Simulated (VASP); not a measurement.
# WS2 (Tungstenite) with PBE + D3(BJ): from relaxation to properties, part 5 of 9

How well does PBE + D3(BJ) reproduce what experiment finds for WS2 (Tungstenite)? The cell is relaxed first, and properties follow on it. The start is a cell from a database of measured crystal structures.

VASP 6.6.1, plane waves and PAW; the level of theory is named at each step.

So far, gap on the k-mesh (eV): step 2 (relaxing cell and atoms (PBE + D3(BJ))) 1.01; step 6 (density of states (PBE + D3(BJ))) 0.973. The relaxed cell has a = 3.149, c = 12.115 Å (conventional setting).

## (8) Dielectric tensor and Born charges (PBE + D3(BJ))

Level of this step: PBE with D3(BJ); plane waves and PAW (W, S) (VASP).

The response to a static field gives the electronic dielectric tensor and the Born charges. It needs tightly converged orbitals, hence the small EDIFF.

The input, INCAR:

```
SYSTEM = WS2
PREC = Accurate
ENCUT = 400
EDIFF = 1E-08
NELM = 100
ISMEAR = 0
SIGMA = 0.01
LREAL = .FALSE.
ALGO = Normal
GGA = PE
IVDW = 12
NBANDS = 24
LASPH = .TRUE.
LORBIT = 11
LWAVE = .FALSE.
LCHARG = .FALSE.
KPAR = 4
LEPSILON = .TRUE.
```

The input, POSCAR:

```
WS2
1.0
    3.1486605179      0.0000000000      0.0000000000
   -1.5743302589      2.7268199963      0.0000000000
    0.0000000000      0.0000000000     12.1150909766
W S
2 4
Direct
    0.3333333333      0.6666666667      0.2500000000
    0.6666666667      0.3333333333      0.7500000000
    0.3333333333      0.6666666667      0.6200982082
    0.6666666667      0.3333333333      0.1200982082
    0.3333333333      0.6666666667      0.8799017918
    0.6666666667      0.3333333333      0.3799017918
```

The input, KPOINTS:

```
Automatic mesh
0
Gamma
18 18 4
0 0 0
```

Potentials, in the order of the species: W and S (PBE family, release 64).

Started as:

```console
mpirun -np 4 vasp_std
```

What it wrote:

```text
[... set-up lines as in an earlier step ...]
 entering main loop
       N       E                     dE             d eps       ncg     rms          rms(c)
DAV:   1     0.158759572554E+03    0.15876E+03   -0.14114E+04  5328   0.108E+03
DAV:   2    -0.378042112197E+02   -0.19656E+03   -0.18994E+03  7296   0.254E+02
DAV:   3    -0.498168508485E+02   -0.12013E+02   -0.11923E+02  7128   0.629E+01
DAV:   4    -0.500684008938E+02   -0.25155E+00   -0.25079E+00  7232   0.103E+01
DAV:   5    -0.500756121716E+02   -0.72113E-02   -0.72048E-02  7248   0.148E+00    0.404E+01
DAV:   6    -0.476964865193E+02    0.23791E+01   -0.10919E+01  7864   0.164E+01    0.184E+01
DAV:   7    -0.474136027813E+02    0.28288E+00   -0.35563E+00  7088   0.107E+01    0.914E+00
DAV:   8    -0.472821918874E+02    0.13141E+00   -0.47892E-01  7424   0.439E+00    0.137E+00
DAV:   9    -0.472777522361E+02    0.44397E-02   -0.67198E-02  7384   0.144E+00    0.578E-01
DAV:  10    -0.472760690014E+02    0.16832E-02   -0.15841E-02  7584   0.715E-01    0.337E-01
DAV:  11    -0.472760357239E+02    0.33278E-04   -0.16965E-03  7384   0.249E-01    0.110E-01
DAV:  12    -0.472760533142E+02   -0.17590E-04   -0.38114E-04  7368   0.122E-01    0.546E-02
DAV:  13    -0.472760601301E+02   -0.68159E-05   -0.23561E-05  7280   0.290E-02    0.148E-02
DAV:  14    -0.472760597535E+02    0.37660E-06   -0.26100E-06  7544   0.854E-03    0.379E-03
DAV:  15    -0.472760601038E+02   -0.35028E-06   -0.46492E-07  7488   0.438E-03    0.407E-03
DAV:  16    -0.472760601928E+02   -0.88948E-07   -0.79446E-08  6864   0.173E-03    0.391E-04
DAV:  17    -0.472760601680E+02    0.24775E-07   -0.36464E-08  6656   0.104E-03    0.322E-04
DAV:  18    -0.472760601622E+02    0.58249E-08   -0.36063E-09  4480   0.436E-04
   1 F= -.49902223E+02 E0= -.49902223E+02  d E =-.115332E-33
 Linear response reoptimize wavefunctions to high precision
DAV:   1    -0.472760601599E+02    0.26262E+01   -0.17454E-09  5024   0.214E-04
DAV:   2    -0.472760601600E+02   -0.24102E-10   -0.31939E-10  4248   0.119E-04
 Linear response G [H, r] |phi>, progress :
  Direction:   1
       N       E                     dE             d eps       ncg     rms
RMM:   1    -0.195514157520E+03   -0.19551E+03   -0.21595E+02 14026   0.964E+01
RMM:   2    -0.151352135484E+03    0.44162E+02   -0.22162E+01  8640   0.278E+01
RMM:   3    -0.151856545700E+03   -0.50441E+00   -0.14864E+00  9367   0.445E+00
RMM:   4    -0.151897032939E+03   -0.40487E-01   -0.67326E-02  9640   0.930E-01
RMM:   5    -0.151899245843E+03   -0.22129E-02   -0.48667E-03  9869   0.217E-01
RMM:   6    -0.151899425436E+03   -0.17959E-03   -0.62997E-04  9932   0.567E-02
RMM:   7    -0.151899437398E+03   -0.11961E-04   -0.23815E-04 10206   0.186E-02
RMM:   8    -0.151899437315E+03    0.82423E-07   -0.95569E-05 10483   0.971E-03
RMM:   9    -0.151899436624E+03    0.69119E-06   -0.14457E-03 10758   0.767E-03
RMM:  10    -0.151899438922E+03   -0.22984E-05   -0.19979E-04 10250   0.712E-03
RMM:  11    -0.151899438249E+03    0.67299E-06   -0.30445E-04  8916   0.696E-03
RMM:  12    -0.151899439218E+03   -0.96825E-06   -0.13381E-04  8220   0.687E-03
RMM:  13    -0.151899437774E+03    0.14434E-05   -0.10025E-04  7988   0.685E-03
 Linear response G [H, r] |phi>, progress :
  Direction:   2
       N       E                     dE             d eps       ncg     rms
RMM:   1    -0.200215185379E+03   -0.20022E+03   -0.35837E+02 13883   0.941E+01
RMM:   2    -0.161337965841E+03    0.38877E+02   -0.17957E+01  8863   0.258E+01
RMM:   3    -0.161810030013E+03   -0.47206E+00   -0.13999E+00  9418   0.404E+00
RMM:   4    -0.161844101874E+03   -0.34072E-01   -0.51476E-02  9594   0.864E-01
RMM:   5    -0.161845817280E+03   -0.17154E-02   -0.42745E-03  9842   0.203E-01
RMM:   6    -0.161845962541E+03   -0.14526E-03   -0.76470E-04  9890   0.534E-02
RMM:   7    -0.161845979195E+03   -0.16655E-04   -0.54951E-04 10207   0.183E-02
RMM:   8    -0.161845981310E+03   -0.21141E-05   -0.49092E-04 10477   0.977E-03
RMM:   9    -0.161845971928E+03    0.93813E-05   -0.49661E-04 10655   0.775E-03
RMM:  10    -0.161845971097E+03    0.83139E-06   -0.69016E-04 10181   0.735E-03
RMM:  11    -0.161845966765E+03    0.43314E-05   -0.48889E-04  8824   0.716E-03
RMM:  12    -0.161845970796E+03   -0.40305E-05   -0.58633E-04  8152   0.709E-03
 Linear response G [H, r] |phi>, progress :
  Direction:   3
       N       E                     dE             d eps       ncg     rms
RMM:   1    -0.200165508446E+03   -0.20017E+03   -0.22357E+02 13587   0.965E+01
RMM:   2    -0.157585931273E+03    0.42580E+02   -0.24102E+01  8392   0.265E+01
RMM:   3    -0.158341925346E+03   -0.75599E+00   -0.18224E+00  9219   0.453E+00
RMM:   4    -0.158416026887E+03   -0.74102E-01   -0.10510E-01  9563   0.957E-01
RMM:   5    -0.158419786697E+03   -0.37598E-02   -0.56209E-03  9778   0.228E-01
RMM:   6    -0.158420081571E+03   -0.29487E-03    0.69930E-04  9948   0.606E-02
RMM:   7    -0.158420255360E+03   -0.17379E-03   -0.13095E-04 10134   0.206E-02
RMM:   8    -0.158420141851E+03    0.11351E-03    0.31803E-03 10446   0.110E-02
RMM:   9    -0.158420194160E+03   -0.52309E-04   -0.12995E-04 10503   0.887E-03
RMM:  10    -0.158420232391E+03   -0.38231E-04    0.17160E-03 10039   0.831E-03
RMM:  11    -0.158420247876E+03   -0.15485E-04    0.27152E-04  8834   0.810E-03
RMM:  12    -0.158420227831E+03    0.20045E-04    0.13886E-03  8460   0.804E-03
RMM:  13    -0.158420228228E+03   -0.39653E-06    0.68751E-04  8223   0.801E-03
 Linear response to external field (no local field effect), progress :
  Direction:   1
       N       E                     dE             d eps       ncg     rms          rms(c)
RMM:   1    -0.390958067601E+01   -0.39096E+01   -0.24252E+01 10413   0.835E+00
RMM:   2    -0.404365779400E+01   -0.13408E+00   -0.15825E-01  8615   0.159E+00
RMM:   3    -0.404938103186E+01   -0.57232E-02   -0.64363E-03  9394   0.280E-01
RMM:   4    -0.404974340221E+01   -0.36237E-03   -0.84665E-04  9621   0.648E-02
RMM:   5    -0.404977376432E+01   -0.30362E-04   -0.67509E-05  9747   0.176E-02
RMM:   6    -0.404977643317E+01   -0.26688E-05   -0.91168E-06  9580   0.511E-03
RMM:   7    -0.404977663487E+01   -0.20170E-06   -0.32558E-06  8996   0.201E-03
RMM:   8    -0.404977665446E+01   -0.19593E-07   -0.26288E-06  8227   0.114E-03
RMM:   9    -0.404977666449E+01   -0.10034E-07   -0.41998E-06  7382   0.935E-04
RMM:  10    -0.404977665396E+01    0.10538E-07   -0.71231E-07  6964   0.894E-04
RMM:  11    -0.404977665515E+01   -0.11946E-08   -0.63694E-06  6367   0.892E-04
RMM:  12    -0.404977667061E+01   -0.15463E-07   -0.72830E-07  6199   0.887E-04
 change of polarisation eV/A/(eV/A) component  1 :     8.100    -1.149    -0.013
 dielectric tensor                  component  1 :    15.090    -1.998    -0.022
 Linear response to external field (no local field effect), progress :
  Direction:   2
       N       E                     dE             d eps       ncg     rms          rms(c)
RMM:   1    -0.371307168805E+01   -0.37131E+01   -0.21895E+01 10419   0.849E+00
RMM:   2    -0.383191260836E+01   -0.11884E+00   -0.14564E-01  8676   0.159E+00
RMM:   3    -0.383721726979E+01   -0.53047E-02   -0.65266E-03  9412   0.289E-01
RMM:   4    -0.383754871428E+01   -0.33144E-03   -0.76097E-04  9560   0.678E-02
RMM:   5    -0.383757926123E+01   -0.30547E-04   -0.61452E-05  9774   0.183E-02
RMM:   6    -0.383758178149E+01   -0.25203E-05   -0.10575E-05  9476   0.540E-03
RMM:   7    -0.383758199711E+01   -0.21562E-06   -0.49357E-06  9021   0.216E-03
RMM:   8    -0.383758201062E+01   -0.13507E-07   -0.53174E-06  8164   0.130E-03
RMM:   9    -0.383758201748E+01   -0.68667E-08   -0.32237E-06  7397   0.107E-03
RMM:  10    -0.383758201808E+01   -0.59869E-09   -0.23678E-06  7022   0.102E-03
RMM:  11    -0.383758203476E+01   -0.16675E-07   -0.93891E-06  6434   0.102E-03
RMM:  12    -0.383758204534E+01   -0.10586E-07   -0.43241E-06  6234   0.101E-03
 change of polarisation eV/A/(eV/A) component  2 :    -1.149     7.675     0.042
 dielectric tensor                  component  2 :    -1.998    14.352     0.073
 Linear response to external field (no local field effect), progress :
  Direction:   3
       N       E                     dE             d eps       ncg     rms          rms(c)
RMM:   1    -0.236768388269E+01   -0.23677E+01   -0.11140E+01 10430   0.781E+00
RMM:   2    -0.250056362608E+01   -0.13288E+00   -0.82940E-02  8421   0.144E+00
RMM:   3    -0.250361528269E+01   -0.30517E-02   -0.56812E-03  9421   0.238E-01
RMM:   4    -0.250380162623E+01   -0.18634E-03   -0.29709E-04  9670   0.481E-02
RMM:   5    -0.250381344316E+01   -0.11817E-04   -0.33653E-05  9825   0.124E-02
RMM:   6    -0.250381435382E+01   -0.91066E-06   -0.51713E-06  9391   0.354E-03
RMM:   7    -0.250381442453E+01   -0.70711E-07   -0.39887E-06  8941   0.168E-03
RMM:   8    -0.250381442000E+01    0.45318E-08   -0.26885E-06  7755   0.122E-03
RMM:   9    -0.250381442783E+01   -0.78287E-08   -0.39558E-06  6982   0.112E-03
RMM:  10    -0.250381443217E+01   -0.43405E-08   -0.29014E-06  6484   0.112E-03
RMM:  11    -0.250381444007E+01   -0.79029E-08   -0.44849E-06  6197   0.111E-03
 change of polarisation eV/A/(eV/A) component  3 :    -0.013     0.042     5.008
 dielectric tensor                  component  3 :    -0.022     0.073     9.711
 Linear response to external field, progress :
  Direction:   1
       N       E                     dE             d eps       ncg     rms          rms(c)
RMM:   1    -0.381137007094E+01   -0.38114E+01   -0.23074E+01 25536   0.837E+00
RMM:   2    -0.393787396224E+01   -0.12650E+00   -0.14950E-01 21258   0.157E+00    0.374E+00
RMM:   3    -0.381432375461E+01    0.12355E+00   -0.15160E-01 23108   0.176E+00    0.209E+00
RMM:   4    -0.395498228540E+01   -0.14066E+00   -0.12672E-01 23167   0.164E+00    0.448E-01
RMM:   5    -0.399888253745E+01   -0.43900E-01   -0.71137E-03 23523   0.448E-01    0.533E-02
RMM:   6    -0.399388951180E+01    0.49930E-02   -0.33231E-04 23968   0.866E-02    0.283E-02
RMM:   7    -0.399596320340E+01   -0.20737E-02   -0.53679E-05 24113   0.289E-02    0.519E-03
RMM:   8    -0.399646774809E+01   -0.50454E-03   -0.12011E-05 23904   0.833E-03    0.258E-03
RMM:   9    -0.399656044614E+01   -0.92698E-04    0.16290E-06 23955   0.415E-03    0.479E-04
RMM:  10    -0.399657170978E+01   -0.11264E-04   -0.63940E-06 25529   0.176E-03    0.207E-04
RMM:  11    -0.399657655359E+01   -0.48438E-05   -0.72029E-06 24530   0.118E-03    0.771E-05
RMM:  12    -0.399657685503E+01   -0.30144E-06   -0.75676E-06 23325   0.963E-04    0.166E-05
RMM:  13    -0.399657707957E+01   -0.22454E-06   -0.92061E-06 16866   0.901E-04    0.763E-06
 change of polarisation eV/A/(eV/A) component  1 :     7.496    -0.168    -0.022
 dielectric tensor                  component  1 :    14.040    -0.293    -0.038
 Linear response to external field, progress :
  Direction:   2
       N       E                     dE             d eps       ncg     rms          rms(c)
RMM:   1    -0.381008011236E+01   -0.38101E+01   -0.23061E+01 25516   0.836E+00
RMM:   2    -0.393796539750E+01   -0.12789E+00   -0.14820E-01 21194   0.157E+00    0.374E+00
RMM:   3    -0.381434785672E+01    0.12362E+00   -0.15137E-01 23007   0.175E+00    0.209E+00
RMM:   4    -0.395495528881E+01   -0.14061E+00   -0.12687E-01 23078   0.164E+00    0.449E-01
RMM:   5    -0.399881127246E+01   -0.43856E-01   -0.70509E-03 23513   0.447E-01    0.552E-02
RMM:   6    -0.399455044347E+01    0.42608E-02   -0.33673E-04 24006   0.875E-02    0.292E-02
RMM:   7    -0.399505363532E+01   -0.50319E-03   -0.51958E-05 24181   0.273E-02    0.115E-02
RMM:   8    -0.399642359903E+01   -0.13700E-02   -0.10377E-05 24047   0.987E-03    0.316E-03
RMM:   9    -0.399653875555E+01   -0.11516E-03    0.75491E-06 24267   0.409E-03    0.890E-04
RMM:  10    -0.399657161888E+01   -0.32863E-04    0.11243E-06 24291   0.221E-03    0.239E-04
RMM:  11    -0.399657873976E+01   -0.71209E-05   -0.26992E-06 25654   0.127E-03    0.778E-05
RMM:  12    -0.399657864925E+01    0.90510E-07   -0.38901E-06 23737   0.974E-04    0.198E-05
RMM:  13    -0.399657874249E+01   -0.93241E-07   -0.40705E-06 18387   0.888E-04    0.963E-06
 change of polarisation eV/A/(eV/A) component  2 :    -0.158     7.496     0.006
 dielectric tensor                  component  2 :    -0.275    14.040     0.011
 Linear response to external field, progress :
  Direction:   3
       N       E                     dE             d eps       ncg     rms          rms(c)
RMM:   1    -0.236768388269E+01   -0.23677E+01   -0.11140E+01 10430   0.781E+00
RMM:   2    -0.250056398960E+01   -0.13288E+00   -0.82944E-02  8418   0.144E+00    0.481E+00
RMM:   3    -0.169509610809E+01    0.80547E+00   -0.32417E+00  8777   0.524E+00    0.204E+00
RMM:   4    -0.168989345574E+01    0.52027E-02   -0.34578E-01  9535   0.173E+00    0.103E+00
RMM:   5    -0.172044014199E+01   -0.30547E-01   -0.52803E-02  9102   0.946E-01    0.448E-01
RMM:   6    -0.172709829541E+01   -0.66582E-02   -0.42567E-03  9416   0.256E-01    0.348E-01
RMM:   7    -0.173588044222E+01   -0.87821E-02   -0.10260E-03  9794   0.120E-01    0.148E-01
RMM:   8    -0.173604090562E+01   -0.16046E-03   -0.14152E-03  9742   0.132E-01    0.443E-02
RMM:   9    -0.173655167433E+01   -0.51077E-03   -0.25024E-05  9659   0.383E-02    0.228E-02
RMM:  10    -0.173668548063E+01   -0.13381E-03   -0.29501E-05 10069   0.156E-02    0.147E-02
RMM:  11    -0.173662806473E+01    0.57416E-04    0.31525E-05  9786   0.750E-03    0.651E-03
RMM:  12    -0.173660578998E+01    0.22275E-04   -0.55391E-05 10242   0.415E-03    0.170E-03
RMM:  13    -0.173660562291E+01    0.16707E-06   -0.54405E-06 10156   0.144E-03    0.194E-03
RMM:  14    -0.173661493161E+01   -0.93087E-05   -0.87576E-06 10479   0.104E-03    0.482E-04
RMM:  15    -0.173661524602E+01   -0.31441E-06   -0.88662E-06 10937   0.828E-04    0.192E-04
RMM:  16    -0.173661580480E+01   -0.55878E-06    0.85619E-07  9528   0.672E-04    0.740E-05
RMM:  17    -0.173661590237E+01   -0.97568E-07   -0.97293E-07  6858   0.634E-04    0.287E-05
RMM:  18    -0.173661581241E+01    0.89960E-07    0.21994E-06  6416   0.632E-04    0.544E-06
 change of polarisation eV/A/(eV/A) component  3 :    -0.010     0.045     3.268
 dielectric tensor                  component  3 :    -0.018     0.078     6.684
 Born effective charges drift removed
```

Elapsed: 7.5 min, on 4 MPI ranks of Intel Xeon 6975P-C (Granite Rapids), shared host; peak memory 4.2 GiB.

Parts of OUTCAR (step 8):

```text
   k-points           NKPTS =    111   k-points in BZ     NKDIM =    111   number of bands    NBANDS=     24

   NELECT =      36.0000    total number of electrons

  Total       0.00200     0.00200     0.02255     0.00000     0.00000    -0.00000
  in kB       0.03084     0.03084     0.34739     0.00000     0.00000    -0.00000
  external pressure =        0.14 kB  Pullay stress =        0.00 kB

 POSITION                                       TOTAL-FORCE (eV/Angst)
 -----------------------------------------------------------------------------------
     -0.00000      1.81788      3.02877        -0.000000     -0.000000     -0.000000
      1.57433      0.90894      9.08632        -0.000000     -0.000000     -0.000000
     -0.00000      1.81788      7.51255        -0.000000      0.000000      0.001817
      1.57433      0.90894      1.45500         0.000000     -0.000000      0.001817
     -0.00000      1.81788     10.66009        -0.000000      0.000000     -0.001817
      1.57433      0.90894      4.60254         0.000000     -0.000000     -0.001817
 -----------------------------------------------------------------------------------
    total drift:                               -0.000000      0.000000     -0.000000

 Edisp (eV)   -2.62616

 Edisp (eV)   -2.62616

 MACROSCOPIC STATIC DIELECTRIC TENSOR (including local field effects in DFT)
 ------------------------------------------------------
          14.039611     0.000000     0.000000
           0.000000    14.039611     0.000000
           0.000000     0.000000     6.684435
 ------------------------------------------------------

 PIEZOELECTRIC TENSOR (including local field effects)  for field in x, y, z        (C/m^2)
          XX          YY          ZZ          XY          YZ          ZX
  --------------------------------------------------------------------------------
  x     0.00000     0.00000     0.00000     0.00000     0.00000     0.00000
  y     0.00000     0.00000     0.00000     0.00000     0.00000     0.00000
  z     0.00000     0.00000     0.00000     0.00000     0.00000     0.00000

 BORN EFFECTIVE CHARGES (including local field effects) (in |e|, cummulative output)
 ---------------------------------------------------------------------------------
 ion    1
    1    -0.58846    -0.00000     0.00000
    2    -0.00000    -0.58846     0.00000
    3     0.00000    -0.00000    -0.49280
 ion    2
    1    -0.58846    -0.00000     0.00000
    2    -0.00000    -0.58846     0.00000
    3     0.00000    -0.00000    -0.49280
 ion    3
    1     0.29423     0.00000    -0.00000
    2     0.00000     0.29423    -0.00000
    3    -0.00000     0.00000     0.24640
 ion    4
    1     0.29423     0.00000     0.00000
    2     0.00000     0.29423     0.00000
    3     0.00000     0.00000     0.24640
 ion    5
    1     0.29423     0.00000     0.00000
    2     0.00000     0.29423     0.00000
    3     0.00000     0.00000     0.24640
 ion    6
    1     0.29423     0.00000    -0.00000
    2     0.00000     0.29423    -0.00000
    3     0.00000     0.00000     0.24640

[... 7 parts as in an earlier step ...]

[... 3 further parts left out ...]
```

Energies printed during the response cycles are not total energies of the cell.

Numbers from this step:

| Item | Value |
| --- | --- |
| irreducible k-points | 111 |
| Fermi energy | 6.757 eV |
| pressure | 0.01364 GPa |
| conduction bottom at k | 0.1667, 0.1667, 0 |
| least direct gap at k | 0.3333, 0.3333, 0 |
| gap on the k-mesh | 0.9057 eV |
| least direct gap on the k-mesh | 1.839 eV |

Electronic dielectric tensor with local fields:

```
14.04  0.00  0.00
 0.00 14.04  0.00
 0.00  0.00  6.68
```

Born effective charge (e), principal values of the symmetric part by kind of site:

```
atom  atoms with these values      low   middle     high     mean
  W1                        2  -0.5885  -0.5885  -0.4928  -0.5566
  S3                        4   0.2464   0.2942   0.2942   0.2783
```

In full for W1:

```
-0.5885  0.0000  0.0000
 0.0000 -0.5885  0.0000
 0.0000  0.0000 -0.4928
```

The Born charges sum to zero; the printed set may have that rule imposed, so this is no test. No Born charge exceeds 0.59 e in any direction, so infrared lines are weak.

(Part 5 of 9 ends here.)

[Lines on the potential files, build, host, timing and source positions are cut from VASP's logs without a mark.]

[Logs are printed without paths, hosts, clocks, repeated set-up lines and the standing remarks that a program may print on its own settings, such as how far it seeks lower states.]

[Hosts, paths, dates, database ids (printed as entryN), source tags and the programs' standing remarks are cut or masked in the printed files.]

[A measured line is paired with the nearest computed mode of its activity, which favours agreement.]

[In band tables of VASP the shares of atoms and orbitals are scaled to a sum of 1 inside the atoms' spheres.]
